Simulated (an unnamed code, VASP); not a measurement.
**AlH3 (Pnnm (measured, COD) AlH3, size series) in two plane-wave programs**

Aim: how closely do two programs agree when they are given the same cell, functional and k mesh? Of the first pair: The structure shown is the start of the unnamed-code relaxation below; VASP solves that cell, so the two are compared at the walk's first step.

Method: plane waves, with VASP 6.6.1 beside it; PBEsol, in the unnamed code.

## Step 1: Set-up

The cell holds 192 atoms: 48 Al and 144 H. Its edges and angles: a = 10.919 Å, b = 14.715 Å, c = 11.562 Å, α = 90.0°, β = 90.0°, γ = 90.0°. It derives from AlH3 (Pnnm (measured, COD)), repeated 2×2×2. As first built, before any earlier steps moved the atoms or strained the cell (in the runner's words): Pnnm (measured, COD) AlH3 (cell 5.381, 7.356, 5.775, 90, 90, 90), 2 x 2 x 2 conventional cells; ideal positions.

## Step 2: unnamed code: relaxation, PBEsol

The unnamed code runs on its default PAW (the set named soft_2) files.

The two programs are compared at the cell with which this relaxation starts, whose forces are those of its first step.

The input, input.yaml:

```yaml
crystal:
  lattice:
    - [10.91888, 0.0, 0.0]
    - [0.0, 14.71516, 0.0]
    - [0.0, 0.0, 11.56249]
  atoms:
    - { symbol: Al, position: [0.0, 0.0, 0.25] }
    - { symbol: Al, position: [0.25, 0.25, 0.0] }
    - { symbol: Al, position: [0.39468, 0.04307, 0.0] }
    - { symbol: Al, position: [0.10532, 0.45693, 0.0] }
    - { symbol: Al, position: [0.35532, 0.29307, 0.25] }
    - { symbol: Al, position: [0.14468, 0.20693, 0.25] }
    - { symbol: H, position: [0.0, 0.25, 0.25] }
    - { symbol: H, position: [0.25, 0.0, 0.0] }
    - { symbol: H, position: [0.39858, 0.04383, 0.14955] }
    - { symbol: H, position: [0.10142, 0.45617, 0.14955] }
    - { symbol: H, position: [0.35142, 0.29383, 0.10045] }
    - { symbol: H, position: [0.14858, 0.20617, 0.10045] }
    - { symbol: H, position: [0.10142, 0.45617, 0.35045] }
    - { symbol: H, position: [0.39858, 0.04383, 0.35045] }
    - { symbol: H, position: [0.14858, 0.20617, 0.39955] }
    - { symbol: H, position: [0.35142, 0.29383, 0.39955] }
    - { symbol: H, position: [0.05064, 0.07006, 0.0] }
    - { symbol: H, position: [0.44936, 0.42994, 0.0] }
    - { symbol: H, position: [0.19936, 0.32006, 0.25] }
    - { symbol: H, position: [0.30064, 0.17994, 0.25] }
    - { symbol: H, position: [0.33977, 0.1517, 0.0] }
    - { symbol: H, position: [0.16023, 0.3483, 0.0] }
    - { symbol: H, position: [0.41023, 0.4017, 0.25] }
    - { symbol: H, position: [0.08977, 0.0983, 0.25] }
    - { symbol: Al, position: [0.0, 0.0, 0.75] }
    - { symbol: Al, position: [0.25, 0.25, 0.5] }
    - { symbol: Al, position: [0.39468, 0.04307, 0.5] }
    - { symbol: Al, position: [0.10532, 0.45693, 0.5] }
    - { symbol: Al, position: [0.35532, 0.29307, 0.75] }
    - { symbol: Al, position: [0.14468, 0.20693, 0.75] }
[... 156 atom lines left out ...]
    - { symbol: H, position: [0.69936, 0.82006, 0.75] }
    - { symbol: H, position: [0.80064, 0.67994, 0.75] }
    - { symbol: H, position: [0.83977, 0.6517, 0.5] }
    - { symbol: H, position: [0.66023, 0.8483, 0.5] }
    - { symbol: H, position: [0.91023, 0.9017, 0.75] }
    - { symbol: H, position: [0.58977, 0.5983, 0.75] }
kpoints:
  mp_grid: { grid: [1, 1, 1] }
hamiltonian:
  xc: pbesol
scf:
  occupations: { method: fermi_dirac, width: 0.025 }
output:
  forces: true
  eigenvalues: true
  stress: true
relax:
  f_tol: 0.05
  max_steps: 70
```

Command:

```console
$ dft run input.yaml --threads 4 --pin off --max-ram 8192MiB --backend cpu --events-out ev --progress --plain --runs-dir out
```

Numbers of over 12 decimals in the logs are rounded to 6 here.

The log of the run:

```text
Warning: output.stress: scf.convergence.dr2_threshold = 1e-7 eV (the SCF's general default) is looser than the 1.08e-8 eV advised for a printed stress (1e-10 eV for each atom of the cell: 192, of which 108 are counted). What an SCF threshold leaves in a stress goes as its square root, and in the free energy as the threshold itself, and one threshold admits the most on a small cell: [figures from the program's tests c [...]
Engine: dft, x86_64-unknown-linux-gnu
Pseudopotentials: kind: paw
Pseudopotential: Al, paw, valence charge 3, recommended cutoff 420 eV (normal), Al.paw
Pseudopotential: H, paw, valence charge 1, recommended cutoff 420 eV (normal), H.paw
Functional definition: PBEsol
  exchange = pbesol_x
  correlation = pbesol_c
Crystal: 192 atoms, lattice volume = 1857.781 Å³
Basis set: ecut = 420 eV, 36331 PW (Γ), exchange–correlation on 150×200×160 points (8 copies of the dense FFT grid, shifted against one another)
Bands: 336, of which v1, the nominal top of the filled ones, is band 144 counted from 1 (143 counted from 0)
Symmetry: 64 space group operations
Space group: Pnnm (ITA 58), of the structure as read, at distance tolerance 1.2e-4 Å
k-points: 1
Non-local potential: Al, projectors of the file, l = 0: 2, l = 1: 2, l = 2: 1
Non-local potential: H, projectors of the file, l = 0: 2, l = 1: 1
PAW form: soft (Blöchl's): semilocal exchange-correlation on the pseudo side does not see the compensation charge
PAW frozen core: Al, regenerated for the run's functional, and the local potential with it (the file was generated under x = pbe(κ = 0.804, μ = 0.219515), c = pbe(β = 0.066725))
PAW one-centre angular grid: Al, 110 points (default); XC on 64 Gauss nodes
PAW one-centre angular grid: H, 110 points (default); XC on 64 Gauss nodes
Initial density: superposition of atomic densities (neutral atoms: chi_scale 0, normalization atom), corrected by the library's trained network
Initial wavefunctions: pseudopotential atomic-orbital guess
Functional: x = pbesol(κ = 0.804, μ = 0.123457), c = pbesol(β = 0.046)
SCF iter   1: F=—  HF=-27428.065457 eV  |F-HF|=—  |Δ(HF+E_count)|=         —  Δρ=7.75e-3  dr2=8.72e-1  ethr=1.77e-3  ⟨swp⟩=6.0  Hψ=1680  notcnv=0  defer=69
preconditioner: auto → Resta (q_TF=auto, 2.000 Å⁻¹)  ε∞=2.8  [insulator: Δε(μ)=3.077 eV  Ē_g=10.850 eV  σ=0.025 eV  W_gap=1.00  n_scr=240 (ndim 8)  ℏωp=14.6 eV  f_vac=0.007  D(μ)=0.00/eV (n_scr^D=0)  ε∞_Penn≈2.8]
SCF iter   2: F=—  HF=-27427.825939 eV  |F-HF|=—  |Δ(HF+E_count)|=   2.40e-1  Δρ=3.37e-3  dr2=1.70e-1  ethr=3.03e-4  ⟨swp⟩=2.0  Hψ=391  notcnv=0  defer=131
SCF iter   3: F=—  HF=-27427.776399 eV  |F-HF|=—  |Δ(HF+E_count)|=   4.95e-2  Δρ=2.91e-4  dr2=1.69e-3  ethr=5.91e-5  ⟨swp⟩=2.0  Hψ=294  notcnv=0  defer=182
SCF iter   4: F=—  HF=-27427.774579 eV  |F-HF|=—  |Δ(HF+E_count)|=   1.82e-3  Δρ=6.25e-5  dr2=7.47e-5  ethr=5.85e-7  ⟨swp⟩=2.0  Hψ=279  notcnv=0  defer=182
iter 5 did not close the SCF: its close was put off for the readings that it lacked (scf_convergence_deferred on its scf_iter line)
SCF iter   5: F=-27427.774666 eV  HF=-27427.774658 eV  |F-HF|=8.03e-6  |Δ(HF+E_count)|=   7.84e-5  Δρ=1.25e-5  dr2=3.92e-6  ethr=2.59e-8  ⟨swp⟩=2.0  Hψ=296  notcnv=0  defer=182
SCF iter   6: F=-27427.774667 eV  HF=-27427.774667 eV  |F-HF|=1.31e-7  |Δ(HF+E_count)|=   9.13e-6  Δρ=2.29e-6  dr2=1.06e-7  ethr=1.36e-9  ⟨swp⟩=18.0  Hψ=2866  notcnv=0
SCF 1 converged in 6 iterations: F = -27427.774667 eV  dr2 = 1.06e-7
  greatest PAW one-centre occupation: 0.396 electrons in one spin orbital (limit 2), on the Al atom at site 173 (counted from 0), in its partial waves of l = 0
relax step   1: F+E_penalty+E_count = -27427.77466703 eV  Δ(F+E_penalty+E_count) = +0.000e0 eV  max|allowed force component| = 6.469e-2 eV/Å  Δτ_max = 0.0000 Å  (6 SCF iters, dr2 threshold 6.25e-5 eV, accepted)
Initial density: handed on by an earlier stage of this run
Initial wavefunctions: those handed on with the density
iter 1 solved again at ethr=8.47e-6 eV; its pass at ethr=3.10e-3 eV (dr2=2.44e-2 eV) is discarded
[...]
- { symbol: H, position: [0.350548, 0.793877, 0.600489] }
    - { symbol: H, position: [0.149452, 0.706123, 0.600489] }
    - { symbol: H, position: [0.100548, 0.956123, 0.850489] }
    - { symbol: H, position: [0.399452, 0.543877, 0.850489] }
    - { symbol: H, position: [0.149452, 0.706123, 0.899511] }
    - { symbol: H, position: [0.350548, 0.793877, 0.899511] }
    - { symbol: H, position: [0.049744, 0.570180, 0.500000] }
    - { symbol: H, position: [0.450256, 0.929820, 0.500000] }
    - { symbol: H, position: [0.200256, 0.820180, 0.750000] }
    - { symbol: H, position: [0.299744, 0.679820, 0.750000] }
    - { symbol: H, position: [0.339215, 0.651379, 0.500000] }
    - { symbol: H, position: [0.160785, 0.848621, 0.500000] }
    - { symbol: H, position: [0.410785, 0.901379, 0.750000] }
    - { symbol: H, position: [0.089215, 0.598621, 0.750000] }
    - { symbol: Al, position: [0.5, 0, 0.250000] }
    - { symbol: Al, position: [0.75, 0.25, 0] }
    - { symbol: Al, position: [0.894703, 0.042668, 0] }
    - { symbol: Al, position: [0.605297, 0.457332, 0] }
    - { symbol: Al, position: [0.855297, 0.292668, 0.250000] }
    - { symbol: Al, position: [0.644703, 0.207332, 0.250000] }
    - { symbol: H, position: [0.5, 0.25, 0.250000] }
    - { symbol: H, position: [0.75, 0, 0] }
    - { symbol: H, position: [0.899452, 0.043877, 0.149511] }
    - { symbol: H, position: [0.600548, 0.456123, 0.149511] }
    - { symbol: H, position: [0.850548, 0.293877, 0.100489] }
    - { symbol: H, position: [0.649452, 0.206123, 0.100489] }
    - { symbol: H, position: [0.600548, 0.456123, 0.350489] }
    - { symbol: H, position: [0.899452, 0.043877, 0.350489] }
    - { symbol: H, position: [0.649452, 0.206123, 0.399511] }
    - { symbol: H, position: [0.850548, 0.293877, 0.399511] }
[...]
- { symbol: Al, position: [0.5, 0, 0.750000] }
    - { symbol: Al, position: [0.75, 0.25, 0.500000] }
    - { symbol: Al, position: [0.894703, 0.042668, 0.500000] }
    - { symbol: Al, position: [0.605297, 0.457332, 0.500000] }
    - { symbol: Al, position: [0.855297, 0.292668, 0.750000] }
    - { symbol: Al, position: [0.644703, 0.207332, 0.750000] }
[...]
- { symbol: Al, position: [0.5, 0.5, 0.250000] }
    - { symbol: Al, position: [0.75, 0.750000, 0] }
    - { symbol: Al, position: [0.894703, 0.542668, 0] }
    - { symbol: Al, position: [0.605297, 0.957332, 0] }
    - { symbol: Al, position: [0.855297, 0.792668, 0.250000] }
    - { symbol: Al, position: [0.644703, 0.707332, 0.250000] }
[...]
- { symbol: Al, position: [0.5, 0.5, 0.750000] }
    - { symbol: Al, position: [0.75, 0.750000, 0.500000] }
    - { symbol: Al, position: [0.894703, 0.542668, 0.500000] }
    - { symbol: Al, position: [0.605297, 0.957332, 0.500000] }
    - { symbol: Al, position: [0.855297, 0.792668, 0.750000] }
    - { symbol: Al, position: [0.644703, 0.707332, 0.750000] }
[...]
- { symbol: H, position: [0.549744, 0.570180, 0.500000] }
    - { symbol: H, position: [0.950256, 0.929820, 0.500000] }
    - { symbol: H, position: [0.700256, 0.820180, 0.750000] }
    - { symbol: H, position: [0.799744, 0.679820, 0.750000] }
    - { symbol: H, position: [0.839215, 0.651379, 0.500000] }
    - { symbol: H, position: [0.660785, 0.848621, 0.500000] }
    - { symbol: H, position: [0.910785, 0.901379, 0.750000] }
    - { symbol: H, position: [0.589215, 0.598621, 0.750000] }
```

Wall time 12 s (4 threads of AMD EPYC 9R45 (Zen 5), shared host); peak memory 2 GiB.

## Step 3: VASP: single point, PBEsol, start cell, pair 1

The same cell, functional, mesh and smearing now go to VASP, with its own data sets.

Lines of VASP's logs that name or quote its potential files are left out.

The input, INCAR:

```
SYSTEM = AlH3
PREC = Accurate
ENCUT = 400
EDIFF = 1E-06
NELM = 120
ISMEAR = -1
SIGMA = 0.025
LREAL = Auto
ALGO = Normal
GGA = PS
NBANDS = 278
LORBIT = 11
LWAVE = .FALSE.
LCHARG = .FALSE.
ISIF = 2
LASPH = .TRUE.
GGA_COMPAT = .FALSE.
EFERMI = MIDGAP
SYMPREC = 1E-04
```

The input, POSCAR:

```
AlH3
1.0
   10.9188800000      0.0000000000      0.0000000000
    0.0000000000     14.7151600000      0.0000000000
    0.0000000000      0.0000000000     11.5624900000
Al H
48 144
Direct
    0.0000000000      0.0000000000      0.2499980541
    0.2499981683      0.2500006796      0.0000000000
    0.3946833375      0.0430712272      0.0000000000
    0.1053221576      0.4569301319      0.0000000000
    0.3553203259      0.2930719068      0.2499980541
    0.1446760107      0.2069294523      0.2499980541
    0.0000000000      0.0000000000      0.7500028108
    0.2499981683      0.2500006796      0.4999961081
    0.3946833375      0.0430712272      0.4999961081
    0.1053221576      0.4569301319      0.4999961081
    0.3553203259      0.2930719068      0.7500028108
    0.1446760107      0.2069294523      0.7500028108
    0.0000000000      0.5000013591      0.2499980541
    0.2499981683      0.7500020387      0.0000000000
    0.3946833375      0.5430725864      0.0000000000
    0.1053221576      0.9569314911      0.0000000000
    0.3553203259      0.7930732659      0.2499980541
    0.1446760107      0.7069308115      0.2499980541
    0.0000000000      0.5000013591      0.7500028108
    0.2499981683      0.7500020387      0.4999961081
    0.3946833375      0.5430725864      0.4999961081
    0.1053221576      0.9569314911      0.4999961081
    0.3553203259      0.7930732659      0.7500028108
    0.1446760107      0.7069308115      0.7500028108
    0.4999963366      0.0000000000      0.2499980541
    0.7500036634      0.2500006796      0.0000000000
    0.8946796741      0.0430712272      0.0000000000
    0.6053184942      0.4569301319      0.0000000000
    0.8553166625      0.2930719068      0.2499980541
    0.6446815058      0.2069294523      0.2499980541
[... 156 atom lines left out ...]
    0.6993574433      0.8200590412      0.7500028108
    0.8006407251      0.6799382406      0.7500028108
    0.8397656170      0.6517020542      0.4999961081
    0.6602325513      0.8483020232      0.4999961081
    0.9102307196      0.9017027338      0.7500028108
    0.5897674487      0.5983013436      0.7500028108
```

The input, KPOINTS:

```
Automatic mesh
0
Gamma
1 1 1
0 0 0
```

Potentials, in the order of the species: Al and H (PBE family, release 64).

Command:

```console
$ export OMP_NUM_THREADS=3
$ mpirun -np 1 vasp_gam
```

The log of the run:

```text
[banner, memory and clock lines left out]
running    1 mpi-ranks, on    1 nodes
[...]
Offloading initialized ...    1 GPUs detected
[...]
|                                                                             |
|               ----> ADVICE to this user running VASP <----                  |
|                                                                             |
|     You enforced a specific xc type in the INCAR file but a different       |
|     [... a line on the potential file left out ...]
|     I HOPE YOU KNOW WHAT YOU ARE DOING!                                     |
|                                                                             |

 LDA part: xc-table for (Slater+PW92), standard interpolation
 POSCAR, INCAR and KPOINTS ok, starting setup
[...]
WARNING: random wavefunctions but no delay for mixing, default for NELMDL
 entering main loop
       N       E                     dE             d eps       ncg     rms          rms(c)
DAV:   1     0.860178431839E+03    0.86018E+03   -0.97924E+04   556   0.720E+02
DAV:   2    -0.498339017265E+03   -0.13585E+04   -0.11797E+04   848   0.152E+02
DAV:   3    -0.695656570111E+03   -0.19732E+03   -0.19294E+03   672   0.516E+01
DAV:   4    -0.701213693332E+03   -0.55571E+01   -0.55471E+01   664   0.934E+00
[...]
DAV:  13    -0.666968847952E+03   -0.15406E-04   -0.39231E-05   680   0.102E-02    0.744E-03
DAV:  14    -0.666968853617E+03   -0.56651E-05   -0.11653E-05   600   0.492E-03    0.284E-03
DAV:  15    -0.666968853959E+03   -0.34183E-06   -0.11298E-06   560   0.166E-03
   1 F= -.66696885E+03 E0= -.66696885E+03  d E =0.000000E+00
```

Parts of OUTCAR (step 3):

```text
  FREE ENERGIE OF THE ION-ELECTRON SYSTEM (eV)
  ---------------------------------------------------
  free  energy   TOTEN  =      -666.9688539588 eV

  energy  without entropy=     -666.9688539588  energy(sigma->0) =     -666.96885396
```

The run ends at a pressure of -1.25 GPa, with forces up to 0.081 eV/Å.

(Continued in part 2 of 2.)

[Lines on the potential files, build, host, timing and source positions are cut from VASP's logs without a mark.]

[Logs are printed without paths, hosts, clocks, repeated set-up lines and the standing remarks that a program may print on its own settings, such as how far it seeks lower states.]

[Hosts, paths, dates, database ids (printed as entryN), source tags and the programs' standing remarks are cut or masked in the printed files.]

[VASP runs that did not converge can be left out without a line of their own.]
